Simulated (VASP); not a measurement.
# Si18CN23 (a cell with a defect) in VASP: notebook, part 3 of 5

VASP 6.6.1. The steps go on from the part before.

### 4 Electric field gradients, PBE

Input file INCAR:

```
PREC = Accurate
ENCUT = 520
EDIFF = 1E-8
ISMEAR = -1
SIGMA = 0.01
LREAL = Auto
LASPH = True
NELM = 100
ALGO = Fast
ISIF = 2
LWAVE = False
LCHARG = False
GGA = PE
LEFG = True
NBANDS = 126
```

Input file KPOINTS:

```
regular mesh
0
Gamma
  3 3 2
```

Input file POSCAR:

```
HfSi17N24
1.0
    7.6044000000      0.0000000000      0.0000000000
   -3.8022000000      6.5856035805      0.0000000000
    0.0000000000      0.0000000000      8.7189000000
Hf Si N
1 17 24
Direct
    0.7684770000      0.1745570000      0.0833333333
    0.7684770000      0.1745570000      0.4166666667
    0.7684770000      0.1745570000      0.7500000000
    0.5939200000      0.7684770000      0.2500000000
    0.5939200000      0.7684770000      0.5833333333
    0.5939200000      0.7684770000      0.9166666667
    0.8254430000      0.5939200000      0.0833333333
    0.8254430000      0.5939200000      0.4166666667
    0.8254430000      0.5939200000      0.7500000000
    0.2315230000      0.8254430000      0.2500000000
    0.2315230000      0.8254430000      0.5833333333
    0.2315230000      0.8254430000      0.9166666667
    0.4060800000      0.2315230000      0.0833333333
    0.4060800000      0.2315230000      0.4166666667
    0.4060800000      0.2315230000      0.7500000000
    0.1745570000      0.4060800000      0.2500000000
    0.1745570000      0.4060800000      0.5833333333
    0.1745570000      0.4060800000      0.9166666667
    0.0305000000      0.3302400000      0.0833333333
    0.0305000000      0.3302400000      0.4166666667
    0.0305000000      0.3302400000      0.7500000000
    0.7002600000      0.0305000000      0.2500000000
    0.7002600000      0.0305000000      0.5833333333
    0.7002600000      0.0305000000      0.9166666667
    0.6697600000      0.7002600000      0.0833333333
    0.6697600000      0.7002600000      0.4166666667
    0.6697600000      0.7002600000      0.7500000000
    0.9695000000      0.6697600000      0.2500000000
    0.9695000000      0.6697600000      0.5833333333
    0.9695000000      0.6697600000      0.9166666667
    0.2997400000      0.9695000000      0.0833333333
    0.2997400000      0.9695000000      0.4166666667
    0.2997400000      0.9695000000      0.7500000000
    0.3302400000      0.2997400000      0.2500000000
    0.3302400000      0.2997400000      0.5833333333
    0.3302400000      0.2997400000      0.9166666667
    0.6666666667      0.3333333333      0.0833333333
    0.6666666667      0.3333333333      0.4166666667
    0.6666666667      0.3333333333      0.7500000000
    0.3333333333      0.6666666667      0.2500000000
    0.3333333333      0.6666666667      0.5833333333
    0.3333333333      0.6666666667      0.9166666667
```

Potentials or basis: VASP PAW PBE potentials, release 64 (Hf_pv, Si, N).

Started as:

```console
cat potpaw_PBE.64/Hf_pv/POTCAR potpaw_PBE.64/Si/POTCAR potpaw_PBE.64/N/POTCAR > POTCAR
mpirun -np 1 vasp_std > vasp.out
```

OUTCAR:

```text
PREC = Accurate
   ENCUT = 520
   EDIFF = 1E-8
   ISMEAR = -1
   LREAL = Auto
   LASPH = True
   NELM = 100
   ISIF = 2
   GGA = PE

 ion  position               nearest neighbor table
   1  0.768  0.175  0.083-  37 1.73  24 1.74  22 1.74  19 1.74   3 2.91   2 2.91   7 3.00  13 3.00
                             6 3.05  18 3.05   4 3.05  16 3.05
   2  0.768  0.175  0.417-  38 1.73  23 1.74  22 1.74  20 1.74   3 2.91   1 2.91   8 3.00  14 3.00
                             5 3.05  17 3.05   4 3.05  16 3.05
   3  0.768  0.175  0.750-  39 1.73  24 1.74  23 1.74  21 1.74   1 2.91   2 2.91   9 3.00  15 3.00
                             5 3.05   6 3.05  17 3.05  18 3.05
   4  0.594  0.768  0.250-  40 1.73  26 1.74  25 1.74  22 1.74   5 2.91   6 2.91  16 3.00  10 3.00
                             1 3.05   2 3.05   7 3.05   8 3.05
   5  0.594  0.768  0.583-  41 1.73  26 1.74  27 1.74  23 1.74   4 2.91   6 2.91  17 3.00  11 3.00
                             2 3.05   8 3.05   3 3.05   9 3.05
   6  0.594  0.768  0.917-  42 1.73  25 1.74  27 1.74  24 1.74   4 2.91   5 2.91  18 3.00  12 3.00
                             1 3.05   7 3.05   3 3.05   9 3.05
   7  0.825  0.594  0.083-  37 1.73  30 1.74  28 1.74  25 1.74   9 2.91   8 2.91   1 3.00  13 3.00
                            12 3.05   6 3.05  10 3.05   4 3.05
   8  0.825  0.594  0.417-  38 1.73  29 1.74  28 1.74  26 1.74   9 2.91   7 2.91   2 3.00  14 3.00
                            11 3.05   5 3.05  10 3.05   4 3.05
   9  0.825  0.594  0.750-  39 1.73  30 1.74  29 1.74  27 1.74   7 2.91   8 2.91   3 3.00  15 3.00
[... 41 lines left out ...]
  41  0.333  0.667  0.583-  11 1.73  17 1.73   5 1.73
  42  0.333  0.667  0.917-  12 1.73  18 1.73   6 1.73

  LATTYP: Found a hexagonal cell.
 ALAT       =     7.6044000000
 C/A-ratio  =     1.1465598864

  Lattice vectors:

 A1 = (   7.6044000000,   0.0000000000,   0.0000000000)
 A2 = (  -3.8022000000,   6.5856035805,   0.0000000000)
 A3 = (   0.0000000000,   0.0000000000,   8.7189000000)

Analysis of symmetry for initial positions (statically):
=====================================================================
 Subroutine PRICEL returns:
 Original cell was already a primitive cell.

 Routine SETGRP: Setting up the symmetry group for a
 hexagonal supercell.

 Subroutine GETGRP returns: Found  2 space group operations
 (whereof  1 operations were pure point group operations)
[... 1402 lines left out ...]
      5.18011      1.14956      0.72657        -0.154565     -1.917677     -0.000000
      5.18011      1.14956      3.63288        -0.028085     -0.551056      0.325909
      5.18011      1.14956      6.53918        -0.028085     -0.551056     -0.325909
      1.59450      5.06088      2.17972        -0.068693     -0.007897      0.389601
      1.59450      5.06088      5.08602         0.004048      0.129676     -0.000000
      1.59450      5.06088      7.99233        -0.068693     -0.007897     -0.389601
[... 34 lines left out ...]
     -0.00000      4.39040      5.08602        -0.039836     -0.046883     -0.000000
     -0.00000      4.39040      7.99233        -0.101786      0.104879     -0.023576
 -----------------------------------------------------------------------------------
    total drift:                                0.004734      0.002450     -0.000006

  FREE ENERGIE OF THE ION-ELECTRON SYSTEM (eV)
  ---------------------------------------------------
  free  energy   TOTEN  =      -341.7111095795 eV

  energy  without entropy=     -341.7111095795  energy(sigma->0) =     -341.71110958

 Electric field gradients (V/A^2)
---------------------------------------------------------------------
 ion       V_xx      V_yy      V_zz      V_xy      V_xz      V_yz
---------------------------------------------------------------------
   1     -75.365   134.792   -59.427    51.566    -0.000     0.000
   2       1.732     0.874    -2.606     7.373    -0.236     1.440
   3       1.733     0.874    -2.606     7.373     0.236    -1.440
   4      -2.114     7.086    -4.972    -4.444     0.288    -2.563
   5      -2.781     6.439    -3.658    -5.646    -0.000    -0.000
   6      -2.114     7.086    -4.972    -4.444    -0.288     2.563
[... 34 lines left out ...]
  41      23.002    23.264   -46.266    -0.188    -0.000    -0.000
  42      23.731    23.387   -47.118     0.098     0.096     1.390
---------------------------------------------------------------------

 Electric field gradients after diagonalization (V/A^2)
 (convention: |V_zz| > |V_xx| > |V_yy|)
----------------------------------------------------------------------
 ion       V_xx      V_yy      V_zz     asymmetry (V_yy - V_xx)/ V_zz
----------------------------------------------------------------------
   1     -87.336   -59.427   146.762       0.190
   2      -6.466    -2.282     8.748       0.478
   3      -6.466    -2.283     8.748       0.478
   4      -5.669    -3.646     9.315       0.217
   5      -5.460    -3.658     9.118       0.198
   6      -5.669    -3.646     9.315       0.217
[... 34 lines left out ...]
  41      23.362    22.904   -46.266       0.010
  42      23.760    23.386   -47.145       0.008
----------------------------------------------------------------------

           NMR quadrupolar parameters

 Cq : quadrupolar parameter    Cq=e*Q*V_zz/h
 eta: asymmetry parameters     (V_yy - V_xx)/ V_zz
 Q  : nuclear electric quadrupole moment in mb (millibarn)
----------------------------------------------------------------------
 ion       Cq(MHz)       eta       Q (mb)
----------------------------------------------------------------------
   1       0.355       0.190       1.000
   2       0.021       0.478       1.000
   3       0.021       0.478       1.000
   4       0.023       0.217       1.000
   5       0.022       0.198       1.000
   6       0.023       0.217       1.000
[... 34 lines left out ...]
  41      -0.112       0.010       1.000
  42      -0.114       0.008       1.000
----------------------------------------------------------------------
```

OSZICAR:

```text
N       E                     dE             d eps       ncg     rms          rms(c)
DAV:   1     0.103154879714E+04    0.10315E+04   -0.10044E+05  2600   0.147E+03
DAV:   2    -0.305716007428E+03   -0.13373E+04   -0.12959E+04  3148   0.322E+02
[... 14 lines left out ...]
RMM:  17    -0.341711109006E+03    0.57880E-05   -0.23816E-05  3060   0.129E-02    0.787E-03
RMM:  18    -0.341711110002E+03   -0.99543E-06   -0.12106E-05  3066   0.852E-03    0.408E-03
RMM:  19    -0.341711109775E+03    0.22656E-06   -0.97657E-07  3070   0.324E-03    0.275E-03
RMM:  20    -0.341711109553E+03    0.22189E-06   -0.49093E-07  3075   0.196E-03    0.963E-04
RMM:  21    -0.341711109588E+03   -0.34586E-07   -0.78664E-08  2708   0.802E-04    0.719E-04
RMM:  22    -0.341711109579E+03    0.83346E-08   -0.21012E-08  2147   0.376E-04
   1 F= -.34171111E+03 E0= -.34171111E+03  d E =-.106208E-14
```

stdout:

```text
POSCAR found type information on POSCAR HfSiN
 POSCAR found :  3 types and      42 ions
 scaLAPACK will be used
 LDA part: xc-table for (Slater+PW92), standard interpolation
 POSCAR, INCAR and KPOINTS ok, starting setup
 FFT: planning ... GRIDC
 FFT: planning ... GRID_SOFT
 FFT: planning ... GRID
 WAVECAR not read
 entering main loop
ion   1

ion   2
     0.0000353    -0.4622312    -0.1245727     0.5405821     0.0154175    -0.0864858
     0.0000487    -0.4622312    -0.1245727     0.5405821     0.0154175    -0.0864858
     0.0000670    -0.4622312    -0.1245727     0.5405821     0.0154175    -0.0864858
     0.0000923    -0.4622312    -0.1245727     0.5405821     0.0154175    -0.0864858

     0.0000353    -6.3481803    -1.3871990     2.7849722     0.1964169    -0.5385204
     0.0000487    -6.3481735    -1.3871976     2.7849697     0.1964167    -0.5385199
     0.0000670    -6.3481622    -1.3871952     2.7849656     0.1964163    -0.5385190
     0.0000923    -6.3481436    -1.3871912     2.7849587     0.1964158    -0.5385176
[... 114 lines left out ...]
     0.0000353     1.0651759    -0.7274532     5.3128048    -1.3690375    -6.9368987
     0.0000487     1.0651749    -0.7274524     5.3127994    -1.3690360    -6.9368913
     0.0000670     1.0651734    -0.7274511     5.3127905    -1.3690336    -6.9368788
     0.0000923     1.0651707    -0.7274489     5.3127756    -1.3690295    -6.9368581

ion  17

ion  18
     0.000
```

It took 19 min on 1 thread of AMD EPYC 9R45 (Zen 5), shared host; peak memory 0.73 GiB.

Results:

| Item | Value |
| --- | --- |
| Free energy | -341.7111 eV |
| Pressure | 17.1 GPa |
| Largest force | 12.760 eV/Å |
| Band gap on the k mesh | 4.27 eV, indirect (least direct gap 4.48 eV) |

Forces on the atoms (eV/Å):
```
Hf   -0.155  -1.918   0.000
Si   -0.028  -0.551   0.326
Si   -0.028  -0.551  -0.326
Si   -0.069  -0.008   0.390
Si    0.004   0.130   0.000
Si   -0.069  -0.008  -0.390
Si   -0.404  -0.090   0.000
Si   -0.121   0.037   0.068
Si   -0.121   0.037  -0.068
Si    0.086  -0.112   0.149
Si    0.079  -0.028   0.000
Si    0.086  -0.112  -0.149
Si   -0.052   0.540   0.000
Si   -0.034   0.017  -0.003
Si   -0.034   0.017   0.003
Si    0.335   0.213  -0.211
Si    0.021   0.090   0.000
Si    0.335   0.213   0.211
N     9.813   7.177   0.000
N    -0.036  -0.027  -0.047
N    -0.036  -0.027   0.047
N     0.167  -6.602  10.641
N     0.027   0.114   0.000
N     0.167  -6.602 -10.641
N    -0.053   0.349   0.000
N     0.219  -0.168   0.030
N     0.219  -0.168  -0.030
N     0.033   0.024  -0.037
N     0.050   0.037   0.000
N     0.033   0.024   0.037
N     0.091   0.098   0.000
N    -0.050   0.051  -0.036
N    -0.050   0.051   0.036
N    -0.061  -0.102   0.073
N    -0.044  -0.020   0.000
N    -0.061  -0.102  -0.073
N   -10.107   7.789   0.000
N     0.046   0.011  -0.036
N     0.046   0.011   0.036
N    -0.102   0.105   0.024
N    -0.040  -0.047   0.000
N    -0.102   0.105  -0.024
```

Stress tensor (GPa, compression positive):
```
16.37 -0.77  0.00
-0.77 16.53  0.00
 0.00  0.00 18.26
```

Levels at points of the mesh, in eV from the valence-band top:
```
           k point  band 97  band 98  band 99  band 100  band 101  band 102
(0.00, 0.00, 0.00)    -0.33    -0.26    -0.21      4.27      4.71      4.82
(0.00, 0.00, 0.50)    -0.88     0.00     0.00      4.50      4.66      4.67
```

Electric field gradients, principal values (V/Å²):
| atom | Vxx | Vyy | Vzz |
| --- | --- | --- | --- |
| 1 Hf | -59.427 | -87.336 | 146.762 |
| 2 Si | -2.282 | -6.466 | 8.748 |
| 3 Si | -2.283 | -6.466 | 8.748 |
| 4 Si | -3.646 | -5.669 | 9.315 |
| 5 Si | -3.658 | -5.460 | 9.118 |
| 6 Si | -3.646 | -5.669 | 9.315 |
| 7 Si | -2.822 | -5.150 | 7.971 |
| 8 Si | -3.284 | -5.207 | 8.492 |
| 9 Si | -3.284 | -5.207 | 8.492 |
| 10 Si | -3.625 | -6.235 | 9.861 |
| 11 Si | -3.793 | -5.844 | 9.637 |
| 12 Si | -3.625 | -6.235 | 9.860 |
| 13 Si | -4.340 | -4.554 | 8.894 |
| 14 Si | -4.207 | -5.367 | 9.575 |
| 15 Si | -4.207 | -5.367 | 9.575 |
| 16 Si | -4.493 | -7.259 | 11.752 |
| 17 Si | -3.594 | -6.104 | 9.698 |
| 18 Si | -4.493 | -7.259 | 11.752 |
| 19 N | -15.773 | -22.918 | 38.691 |
| 20 N | 21.099 | 25.713 | -46.812 |
| 21 N | 21.098 | 25.714 | -46.813 |
| 22 N | -19.379 | -19.538 | 38.917 |
| 23 N | 22.303 | 22.499 | -44.803 |
| 24 N | -19.380 | -19.537 | 38.918 |
| 25 N | 19.789 | 26.321 | -46.110 |
| 26 N | 20.453 | 25.636 | -46.089 |
| 27 N | 20.452 | 25.637 | -46.089 |
| 28 N | 20.989 | 25.183 | -46.172 |
| 29 N | 21.047 | 25.557 | -46.604 |
| 30 N | 20.990 | 25.182 | -46.171 |
| 31 N | 20.265 | 24.189 | -44.455 |
| 32 N | 21.188 | 25.755 | -46.943 |
| 33 N | 21.187 | 25.756 | -46.943 |
| 34 N | 21.330 | 25.096 | -46.427 |
| 35 N | 21.402 | 25.333 | -46.735 |
| 36 N | 21.331 | 25.095 | -46.426 |
| 37 N | -19.710 | -21.334 | 41.044 |
| 38 N | 22.036 | 22.940 | -44.975 |
| 39 N | 22.035 | 22.939 | -44.973 |
| 40 N | 23.385 | 23.759 | -47.143 |
| 41 N | 22.904 | 23.362 | -46.266 |
| 42 N | 23.386 | 23.760 | -47.145 |

Caveat: so large a pressure means that the cell lies far from this level's equilibrium, or that cutoff or potentials fall short; spin-orbit coupling is left out, which moves the levels of the heavy elements.

(Part 3 of 5 ends here.)
